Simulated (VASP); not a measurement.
# Hg4Pt: the relaxed cell at several levels, part 3 of 3

Aim: relax Hg4Pt at several levels and hold each cell against experiment. The start is a cell from a database of measured crystal structures.

VASP 6.6.1, plane waves and PAW; the level of theory is named at each step.

Still holding for the runs below: The k-mesh is coarse for a metal.

So far. Step 4 (Relaxation with PBE): It ends at 25.91 Å³/atom, +8.7 % from the start, with -0.01 GPa left. The conventional cell has a = 6.375 Å. Step 5 (Relaxation with r2SCAN): It ends at 25.00 Å³/atom, +4.9 % from the start, with -0.02 GPa left. The conventional cell has a = 6.300 Å.

## Step 6: Relaxation with PBEsol + D3(BJ)

This step: PBEsol with D3(BJ); plane waves and PAW (Hg, Pt) (VASP 6.6.1).

A dispersion term adds the long-range attraction that semilocal functionals lack. D3 with Becke-Johnson damping keeps a finite attraction at short range.

Input file INCAR:

```
SYSTEM = Hg4Pt
PREC = Accurate
ENCUT = 520
EDIFF = 1E-06
NELM = 100
ISMEAR = -1
SIGMA = 0.05
LREAL = .FALSE.
ALGO = Normal
GGA = PS
IVDW = 12
NBANDS = 35
LASPH = .TRUE.
LORBIT = 11
LWAVE = .FALSE.
LCHARG = .FALSE.
KPAR = 2
IBRION = 2
NSW = 60
ISIF = 3
EDIFFG = -0.01
```

Input file POSCAR:

```
Hg4Pt
1.0
   -3.1000500000      3.1000500000      3.1000500000
    3.1000500000     -3.1000500000      3.1000500000
    3.1000500000      3.1000500000     -3.1000500000
Hg Pt
4 1
Direct
    0.5000000000      0.5000000000      0.5000000000
    0.5000000000      0.0000000000      0.0000000000
    0.0000000000      0.0000000000      0.5000000000
    0.0000000000      0.5000000000      0.0000000000
    0.0000000000      0.0000000000      0.0000000000
```

Input file KPOINTS:

```
Automatic mesh
0
Gamma
6 6 6
0 0 0
```

PAW data sets: Hg and Pt (PBE family, release 64).

On the command line:

```
$ mpirun -np 2 vasp_std
```

What it wrote:

```text
[banner, memory and clock lines left out]
running    2 mpi-ranks, on    1 nodes
[...]
[... a notice as in an earlier step ...]

 LDA part: xc-table for (Slater+PW92), standard interpolation
 POSCAR, INCAR and KPOINTS ok, starting setup
[...]
entering main loop
       N       E                     dE             d eps       ncg     rms          rms(c)
[... 12 cycles as in an earlier step ...]
   1 F= -.11958670E+02 E0= -.11953531E+02  d E =-.119587E+02
[...]
N       E                     dE             d eps       ncg     rms          rms(c)
DAV:   1    -0.102751897419E+02   -0.46817E+00   -0.10731E+01  1147   0.275E+01    0.479E+00
DAV:   2    -0.979008937588E+01    0.48510E+00   -0.17308E+00  1150   0.101E+01    0.155E+00
DAV:   3    -0.975296307201E+01    0.37126E-01   -0.18730E-01  1152   0.373E+00    0.147E+00
DAV:   4    -0.974801574720E+01    0.49473E-02   -0.19929E-02  1120   0.850E-01    0.913E-01
DAV:   5    -0.974635807042E+01    0.16577E-02   -0.25480E-03  1126   0.300E-01    0.927E-02
[...]
DAV:   8    -0.974636772151E+01   -0.27058E-05   -0.21866E-06   913   0.102E-02    0.261E-03
DAV:   9    -0.974636833320E+01   -0.61169E-06   -0.24028E-07   569   0.304E-03
   2 F= -.11959130E+02 E0= -.11954074E+02  d E =-.459684E-03
 trial-energy change:   -0.000460  1 .order   -0.000009   -0.025871    0.025852
 step:   0.5132(harm=  0.5002)  dis= 0.00000  next Energy=   -11.965370 (dE=-0.670E-02)
[...]
N       E                     dE             d eps       ncg     rms          rms(c)
DAV:   1    -0.990618479625E+01   -0.15982E+00   -0.25499E+00  1144   0.135E+01    0.246E+00
DAV:   2    -0.979352053960E+01    0.11266E+00   -0.38127E-01  1152   0.486E+00    0.875E-01
DAV:   3    -0.978440813596E+01    0.91124E-02   -0.40113E-02  1149   0.171E+00    0.819E-01
DAV:   4    -0.978321592268E+01    0.11922E-02   -0.45153E-03  1120   0.392E-01    0.517E-01
DAV:   5    -0.978268601541E+01    0.52991E-03   -0.58547E-04  1126   0.174E-01    0.686E-02
DAV:   6    -0.978268403203E+01    0.19834E-05   -0.96165E-05  1164   0.567E-02    0.995E-03
DAV:   7    -0.978268470743E+01   -0.67540E-06   -0.23451E-06   809   0.106E-02
   3 F= -.11965422E+02 E0= -.11960326E+02  d E =-.675150E-02
[...]
reached required accuracy - stopping structural energy minimisation
```

Run time: 37 s. Hardware: 2 MPI ranks of AMD EPYC 9R45, shared host; peak memory 0.52 GiB; 64 s of CPU time.

OUTCAR, selected parts (step 6):

```text
 Edisp (eV)   -2.21276

 Edisp (eV)   -2.18274

  Total       0.00246     0.00246     0.00246     0.00000     0.00000     0.00000
  in kB       0.03358     0.03358     0.03358     0.00000     0.00000     0.00000
  external pressure =        0.03 kB  Pullay stress =        0.00 kB

 POSITION                                       TOTAL-FORCE (eV/Angst)
 -----------------------------------------------------------------------------------
      1.54277      1.54277      1.54277         0.000000      0.000000     -0.000000
     -1.54277      1.54277      1.54277        -0.000000     -0.000000      0.000000
      1.54277      1.54277     -1.54277         0.000000     -0.000000     -0.000000
      1.54277     -1.54277      1.54277        -0.000000     -0.000000      0.000000
     -0.00000      0.00000      0.00000         0.000000     -0.000000      0.000000
 -----------------------------------------------------------------------------------
    total drift:                                0.000000     -0.000000      0.000000

  FREE ENERGIE OF THE ION-ELECTRON SYSTEM (eV)
  ---------------------------------------------------
  free  energy   TOTEN  =       -11.9654216769 eV

  energy  without entropy=      -11.9552305045  energy(sigma->0) =      -11.96032609

[... 2 parts as in an earlier step ...]

[... 2 further parts left out ...]
[key lines of the parts left out:]
E-fermi :   3.4191
```

Dispersion corrections of this kind ignore metallic screening and tend to overbind metals.

It ends at 23.50 Å³/atom, -1.4 % from the start, with 0.00 GPa left. The conventional cell has a = 6.171 Å. Against plain PBEsol, the dispersion term moves a by -1.1 %.

## Step 7: The cells as a table

This step: relaxed cells at several levels; plane waves and PAW (VASP 6.6.1).

Derived from the runs above.

Lengths are those of the conventional cell; cost is the wall time of each run, as given at its step, times its ranks, without the set-up around it. Results by level, by row:

| level | volume (Å³/atom) | change from the start (%) | a (Å) | cost (core minutes) |
| --- | --- | --- | --- | --- |
| PBEsol | 24.29 | 1.9 | 6.24 | 1.27 |
| LDA | 23.66 | -0.7 | 6.185 | 1 |
| PBE | 25.91 | 8.7 | 6.375 | 1.5 |
| r2SCAN | 25 | 4.9 | 6.3 | 6.2 |
| PBEsol + D3(BJ) | 23.5 | -1.4 | 6.171 | 1.23 |

## Step 8: Summary of results

| Property | Result |
| --- | --- |
| volume, PBEsol | 24.29 Å³/atom |
| volume, LDA | 23.66 Å³/atom |
| volume, PBE | 25.91 Å³/atom |
| volume, r2SCAN | 25.00 Å³/atom |
| volume, PBEsol + D3(BJ) | 23.50 Å³/atom |

For Hg4Pt the levels give volumes between 23.50 Å³/atom (PBEsol + D3(BJ)) and 25.91 Å³/atom (PBE), a spread of 10.2 %, while the cost of the finished runs spans a factor of 6.2. Against the volume of the start, a cell from experiment, LDA comes nearest (-0.7 %) and PBE lies farthest (+8.7 %); thermal expansion is in that cell alone. Within 2 % of it: PBEsol, LDA and PBEsol + D3(BJ). The costs hold the number of ionic steps as well as the price of the functional. Adding D3(BJ) to PBEsol changes the volume by -3.3 % (a by -1.1 %). Pairwise corrections of the D and TS kind ignore the screening in a metal, so they may overbind here. Within 0.02 Å all end in space group Im-3m; the runs can't lower the symmetry of the start. The k-sampling is coarse for a metal, so the Fermi level, pressures and the shape of the cell carry errors. Spin-orbit coupling is left out. Each is a single relaxation on the plane waves of the start cell, so larger changes of volume carry a basis-set error that was not tested here. Zero-point and thermal expansion are not included.

[Lines on the potential files, build, host, timing and source positions are cut from VASP's logs without a mark.]

[Logs are printed without paths, hosts, clocks, repeated set-up lines and the standing remarks that a program may print on its own settings, such as how far it seeks lower states.]

[Hosts, paths, dates, database ids (printed as entryN), source tags and the programs' standing remarks are cut or masked in the printed files.]

[A measured line is paired with the nearest computed mode of its activity, which favours agreement.]

[In band tables of VASP the shares of atoms and orbitals are scaled to a sum of 1 inside the atoms' spheres.]
